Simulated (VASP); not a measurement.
# LaSiI (P-3m1) in VASP: single point with PBEsol

Aim: the single point of LaSiI with PBEsol.

All numbers are computed with VASP 6.6.1; they aren't measurements. Logs are shortened: lines on timing, memory, paths and dates and some standing lists are left out, and cuts for length are marked.

**1. The cell of the first run**

The structure is trigonal, space group P-3m1 (No. 164). The conventional cell has a = 4.241 Å, b = 4.241 Å, c = 12.109 Å, α = 90.00°, β = 90.00°, γ = 120.00°. Within 4.3 Å of La (site symmetry 3m) lie 6 Si at 3.15 to 3.24 Å and 3 I at 3.28 Å and 7 La at 4.11 to 4.24 Å. Si (site symmetry 3m) has 3 Si at 2.45 Å and 6 La at 3.15 to 3.24 Å within 3.3 Å. Within 4.4 Å of I (site symmetry 3m) lie 3 La at 3.28 Å and 9 I at 4.24 to 4.37 Å and 1 Si at 4.31 Å.

**2. Single point, PBEsol**

INCAR

```
ALGO = Normal ; EDIFF = 1E-6
ENCUT = 520 ; GGA = PS
ISIF = 2 ; ISMEAR = 1
LASPH = T ; LCHARG = T
LELF = T ; LREAL = F
LVHAR = T ; LWAVE = F
NBANDS = 31 ; NELM = 80
PREC = Accurate ; SIGMA = 0.15
```

KPOINTS

```
k-points
0
Gamma
  6 6 2
```

POSCAR

```
LaSiI
1.0
    4.2412090000      0.0000000000      0.0000000000
   -2.1206040000      3.6729940000      0.0000000000
    0.0000000000      0.0000000000     12.1088930000
La Si I
2 2 2
Direct
    0.0000000000      0.0000000000      0.1696530000
    0.0000000000      0.0000000000      0.8303470000
    0.3333330000      0.6666670000      0.0055350000
    0.6666670000      0.3333330000      0.9944650000
    0.3333330000      0.6666670000      0.6496680000
    0.6666670000      0.3333330000      0.3503320000
```

Potentials or basis: VASP PAW PBE potentials, release 64 (La, Si, I).

On the command line:

```sh
cat potpaw_PBE.64/La/POTCAR potpaw_PBE.64/Si/POTCAR potpaw_PBE.64/I/POTCAR > POTCAR
mpirun -np 1 vasp_std > vasp.out
```

OUTCAR:

```text
EDIFF = 1E-6
   ENCUT = 520
   GGA = PS
   ISIF = 2
   ISMEAR = 1
   LASPH = T
   LREAL = F
   NELM = 80
   PREC = Accurate

 ion  position               nearest neighbor table
   1  0.000  0.000  0.170-   3 3.15   3 3.15   3 3.15   4 3.24   4 3.24   4 3.24   6 3.28   6 3.28
                             6 3.28
   2  0.000  0.000  0.830-   4 3.15   4 3.15   4 3.15   3 3.24   3 3.24   3 3.24   5 3.28   5 3.28
                             5 3.28
   3  0.333  0.667  0.006-   4 2.45   4 2.45   4 2.45   1 3.15   1 3.15   1 3.15   2 3.24   2 3.24
                             2 3.24
   4  0.667  0.333  0.994-   3 2.45   3 2.45   3 2.45   2 3.15   2 3.15   2 3.15   1 3.24   1 3.24
                             1 3.24
   5  0.333  0.667  0.650-   2 3.28   2 3.28   2 3.28
   6  0.667  0.333  0.350-   1 3.28   1 3.28   1 3.28

  LATTYP: Found a hexagonal cell.
 ALAT       =     4.2412090000
 C/A-ratio  =     2.8550568953

  Lattice vectors:

 A1 = (   4.2412090000,   0.0000000000,   0.0000000000)
 A2 = (  -2.1206040000,   3.6729940000,   0.0000000000)
 A3 = (   0.0000000000,   0.0000000000,  12.1088930000)

Analysis of symmetry for initial positions (statically):
=====================================================================
 Subroutine PRICEL returns:
 Original cell was already a primitive cell.

 Routine SETGRP: Setting up the symmetry group for a
 hexagonal supercell.

 Subroutine GETGRP returns: Found 12 space group operations
 (whereof 12 operations were pure point group operations)
 out of a pool of 24 trial point group operations.

The static configuration has the point symmetry D_3d.

Analysis of symmetry for dynamics (positions and initial velocities):
=====================================================================
 Subroutine PRICEL returns:
 Original cell was already a primitive cell.

 Routine SETGRP: Setting up the symmetry group for a
 hexagonal supercell.

 Subroutine GETGRP returns: Found 12 space group operations
 (whereof 12 operations were pure point group operations)
 out of a pool of 24 trial point group operations.

The dynamic configuration has the point symmetry D_3d.

 Subroutine INISYM returns: Found 12 space group operations
 (whereof 12 operations are pure point group operations),
 and found     1 'primitive' translations

----------------------------------------------------------------------------------------

                                     Primitive cell

  volume of cell :     188.6316

  direct lattice vectors                    reciprocal lattice vectors
     4.241209000  0.000000000  0.000000000     0.235781825  0.136128696  0.000000000
    -2.120604000  3.672994000  0.000000000     0.000000000  0.272257455  0.000000000
     0.000000000  0.000000000 12.108893000     0.000000000  0.000000000  0.082583932

  length of vectors
     4.241209000  4.241208112 12.108893000     0.272257398  0.272257455  0.082583932

  position of ions in fractional coordinates (direct lattice)
     0.000000000  0.000000000  0.169653000
     0.000000000  0.000000000  0.830347000
     0.333333000  0.666667000  0.005535000
     0.666667000  0.333333000  0.994465000
     0.333333000  0.666667000  0.649668000
     0.666667000  0.333333000  0.350332000

  ion indices of the primitive-cell ions
   primitive index   ion index
                 1           1
                 2           2
                 3           3
                 4           4
                 5           5
                 6           6

----------------------------------------------------------------------------------------

 KPOINTS: k-points

Automatic generation of k-mesh.
 Grid dimensions read from file:
 generate k-points for:    6    6    2

 Generating k-lattice:

  Cartesian coordinates                     Fractional coordinates (reciprocal lattice)
     0.039296971  0.022688116  0.000000000     0.166666667  0.000000000  0.000000000
     0.000000000  0.045376243  0.000000000     0.000000000  0.166666667  0.000000000
     0.000000000  0.000000000  0.041291966     0.000000000  0.000000000  0.500000000

  Length of vectors
     0.045376233  0.045376243  0.041291966

  Shift w.r.t. Gamma in fractional coordinates (k-lattice)
     0.000000000  0.000000000  0.000000000

 Subroutine IBZKPT returns following result:
 ===========================================

 Found     14 irreducible k-points:

 Following reciprocal coordinates:
            Coordinates               Weight
  0.000000  0.000000  0.000000      1.000000
  0.166667  0.000000  0.000000      6.000000
  0.333333  0.000000  0.000000      6.000000
  0.500000  0.000000  0.000000      3.000000
  0.166667  0.166667  0.000000      6.000000
  0.333333  0.166667  0.000000     12.000000
  0.333333  0.333333  0.000000      2.000000
  0.000000  0.000000  0.500000      1.000000
  0.166667  0.000000  0.500000      6.000000
  0.333333  0.000000  0.500000      6.000000
  0.500000  0.000000  0.500000      3.000000
  0.166667  0.166667  0.500000      6.000000
  0.333333  0.166667  0.500000     12.000000
  0.333333  0.333333  0.500000      2.000000
   k-points           NKPTS =     14   k-points in BZ     NKDIM =     14   number of bands    NBANDS=     31
   number of dos      NEDOS =    301   number of ions     NIONS =      6
   total plane-waves  NPLWV =  92160
   dimension x,y,z NGX =    32 NGY =   32 NGZ =   90
   dimension x,y,z NGXF=    64 NGYF=   64 NGZF=  180
   ions per type =               2   2   2
   NGX,Y,Z   is equivalent  to a cutoff of  12.54, 12.54, 12.36 a.u.
   NGXF,Y,Z  is equivalent  to a cutoff of  25.09, 25.09, 24.71 a.u.
 SYSTEM =  unknown system
   PREC   = accura    normal or accurate (medium, high low for compatibility)
   ISTART =      0    job   : 0-new  1-cont  2-samecut
   ICHARG =      2    charge: 1-file 2-atom 10-const
   ISPIN  =      1    spin polarized calculation?
   LNONCOLLINEAR =      F non collinear calculations
   LSORBIT =      F    spin-orbit coupling
   LASPH  =      T    aspherical Exc in radial PAW
   ENCUT  =  520.0 eV  38.22 Ry    6.18 a.u.   7.89  7.89 22.51*2*pi/ulx,y,z
   NELM   =     80;   NELMIN=  2; NELMDL= -5     # of ELM steps
   EDIFF  = 0.1E-05   stopping-criterion for ELM
   LREAL  =      F    real-space projection
   EDIFFG = 0.1E-04   stopping-criterion for IOM
   NSW    =      0    number of steps for IOM
   IBRION =     -1    ionic relax: 0-MD 1-quasi-New 2-CG
   NFREE  =      0    steps in history (QN), initial steepest desc. (CG)
   ISIF   =      2    stress and relaxation
   ISYM   =      2    0-nonsym 1-usesym 2-fastsym
   POTIM  = 0.5000    time-step for ionic-motion
   TEBEG  =    0.0;   TEEND  =   0.0 temperature during run
   PSTRESS=    0.0 pullay stress
   NELECT =      44.0000    total number of electrons
   NUPDOWN=      -1.0000    fix difference up-down
   EMIN   =  10.00;   EMAX   =-10.00  energy-range for DOS
   EFERMI =   0.00;   METHOD = LEGACY
   ISMEAR =     1;   SIGMA  =   0.15  broadening in eV -4-tet -1-fermi 0-gaus
   EFERMI_NEDOS =   21; number of points for ismear=-14 and -15
   IALGO  =     38    algorithm
   IMIX   =      4    mixing-type and parameters
     AMIX     =   0.40;   BMIX     =  1.00
     AMIX_MAG =   1.60;   BMIX_MAG =  1.00
  volume/ion in A,a.u.               =      31.44       212.16
  Fermi-wavevector in a.u.,A,eV,Ry     =   1.007753  1.904378 13.817627  1.015567
  Thomas-Fermi vector in A             =   2.140578
   LORBIT       =      0    0 simple, 1 ext, 2 COOP (PROOUT), +10 PAW based schemes
   GGA     = PS    functional components
   LHFCALC =     F    Hartree Fock is set to
   AEXX    =    0.0000 exact exchange contribution
   IVDW    =     0    specifies the selected vdW correction
   LEPSILON=     F    determine dielectric tensor
   LRPA    =     F    only Hartree local field effects (RPA)
 non-spin polarized calculation
 Methfessel and Paxton  Order N= 1 SIGMA  =   0.15
  energy-cutoff  :      520.00
  volume of cell :      188.63
 maximum number of plane-waves:      5112
 NGX is ok and might be reduce to    32
   NGX = 15   NGY = 15   NGZ = 45

 number of electron      44.0000003 magnetization

 Free energy of the ion-electron system (eV)
  ---------------------------------------------------
  ext. energy  EPLUGINS =         0.00000000
  ---------------------------------------------------
  free energy    TOTEN  =       -32.64084240 eV

  energy without entropy =      -32.62873505  energy(sigma->0) =      -32.63680662

 E-fermi :   6.0567     XC(G=0):  -9.1554

 val. band max:        6.0528492711   @ k =   0.1667   0.1667   0.5000
 cond. band min:       6.0973596925   @ k =   0.1667   0.1667   0.0000
 fundamental gap:      0.0445104214
 Fermi energy:         6.0567168539

 k-point     1 :       0.0000    0.0000    0.0000
  band No.  band energies     occupation
      1     -26.5147      2.00000
      2     -26.5007      2.00000
      3     -10.6876      2.00000
      4     -10.3730      2.00000
      5     -10.0904      2.00000
      6     -10.0904      2.00000
[... 23 lines left out ...]
     30       8.2135     -0.00000
     31       8.2182     -0.00000

 k-point     2 :       0.1667    0.0000    0.0000
  band No.  band energies     occupation
      1     -26.5062      2.00000
      2     -26.4925      2.00000
      3     -10.6269      2.00000
      4     -10.3377      2.00000
      5     -10.2397      2.00000
      6     -10.1856      2.00000
[... 23 lines left out ...]
     30       8.1986     -0.00000
     31       8.2292     -0.00000

 k-point     3 :       0.3333    0.0000    0.0000
  band No.  band energies     occupation
      1     -26.4891      2.00000
      2     -26.4761      2.00000
      3     -10.5195      2.00000
      4     -10.4968      2.00000
      5     -10.4331      2.00000
      6     -10.2352      2.00000
[... 23 lines left out ...]
     30       8.2855     -0.00000
     31       8.3042     -0.00000

 k-point     4 :       0.5000    0.0000    0.0000
  band No.  band energies     occupation
      1     -26.4806      2.00000
      2     -26.4679      2.00000
      3     -10.6347      2.00000
      4     -10.5534      2.00000
      5     -10.4255      2.00000
      6     -10.1970      2.00000
[... 23 lines left out ...]
     30       8.3142     -0.00000
     31       8.3774     -0.00000

 k-point     5 :       0.1667    0.1667    0.0000
  band No.  band energies     occupation
      1     -26.4934      2.00000
      2     -26.4802      2.00000
      3     -10.5334      2.00000
      4     -10.4187      2.00000
      5     -10.3670      2.00000
      6     -10.2526      2.00000
[... 23 lines left out ...]
     30       8.2331     -0.00000
     31       8.2769     -0.00000
[... 202 lines left out ...]
     30       8.3169     -0.00000
     31       8.3753     -0.00000

 k-point    12 :       0.1667    0.1667    0.5000
  band No.  band energies     occupation
      1     -26.4934      2.00000
      2     -26.4802      2.00000
      3     -10.5326      2.00000
      4     -10.4181      2.00000
      5     -10.3680      2.00000
      6     -10.2532      2.00000
[... 23 lines left out ...]
     30       8.2546     -0.00000
     31       8.2762     -0.00000

 k-point    13 :       0.3333    0.1667    0.5000
  band No.  band energies     occupation
      1     -26.4806      2.00000
      2     -26.4679      2.00000
      3     -10.5670      2.00000
      4     -10.4944      2.00000
      5     -10.4290      2.00000
      6     -10.2730      2.00000
[... 23 lines left out ...]
     30       8.3026     -0.00000
     31       8.3188     -0.00000

 k-point    14 :       0.3333    0.3333    0.5000
  band No.  band energies     occupation
      1     -26.4763      2.00000
      2     -26.4637      2.00000
      3     -10.4789      2.00000
      4     -10.4789      2.00000
      5     -10.3998      2.00000
      6     -10.3793      2.00000
[... 23 lines left out ...]
     30       8.2598     -0.00000
     31       8.3158     -0.00000

------------------------ aborting loop because EDIFF is reached ----------------------------------------

  FORCE on cell =-STRESS in cart. coord.  units (eV):
  Direction    XX          YY          ZZ          XY          YZ          ZX
  --------------------------------------------------------------------------------------
  -------------------------------------------------------------------------------------
  Total       -2.7662037     -2.7662025     -2.3506097     -0.0000004      0.0000000     -0.0000000
  in kB      -23.4952677    -23.4952583    -19.9653429     -0.0000032      0.0000000     -0.0000000
  external PRESSURE =     -22.3186230 kB  Pullay stress =       0.0000000 kB

 VOLUME and BASIS-vectors are now :
 -----------------------------------------------------------------------------
  energy-cutoff  :      520.00
  volume of cell :      188.63
      direct lattice vectors                 reciprocal lattice vectors
     4.241209000  0.000000000  0.000000000     0.235781825  0.136128696  0.000000000
    -2.120604000  3.672994000  0.000000000     0.000000000  0.272257455  0.000000000
     0.000000000  0.000000000 12.108893000     0.000000000  0.000000000  0.082583932

 POSITION                                       TOTAL-FORCE (eV/Angst)
 -----------------------------------------------------------------------------------
      0.00000      0.00000      2.05431         0.000000      0.000000      0.045377
      0.00000      0.00000     10.05458         0.000000      0.000000     -0.045377
     -0.00000      2.44866      0.06702        -0.000000      0.000000      0.027084
      2.12061      1.22433     12.04187         0.000000     -0.000000     -0.027084
     -0.00000      2.44866      7.86676        -0.000000      0.000000      0.270793
      2.12061      1.22433      4.24213        -0.000000     -0.000000     -0.270793
 -----------------------------------------------------------------------------------
    total drift:                                0.000000      0.000000      0.000000

  FREE ENERGIE OF THE ION-ELECTRON SYSTEM (eV)
  ---------------------------------------------------
  free  energy   TOTEN  =       -32.6408423994 eV

  energy  without entropy=      -32.6287350520  energy(sigma->0) =      -32.63680662
```

Wall time 2 min (1 thread of Intel Xeon 8259CL, shared host); peak memory 0.31 GiB.

Results:

| Quantity | Value |
| --- | --- |
| Free energy | -32.6408 eV |
| Pressure | -2.2 GPa |
| Largest force | 0.271 eV/Å |
| Band gap on the k mesh | zero (bands 22 and 23 overlap by 1.07 eV) |

Forces on the atoms (eV/Å):
```
La   0.000  0.000  0.045
La   0.000  0.000 -0.045
Si   0.000  0.000  0.027
Si   0.000  0.000 -0.027
I    0.000  0.000  0.271
I    0.000  0.000 -0.271
```

Caveat: the PAW data sets were made with another functional, which shifts forces and pressure a little; spin-orbit coupling is left out, which moves the levels of the heavy elements.
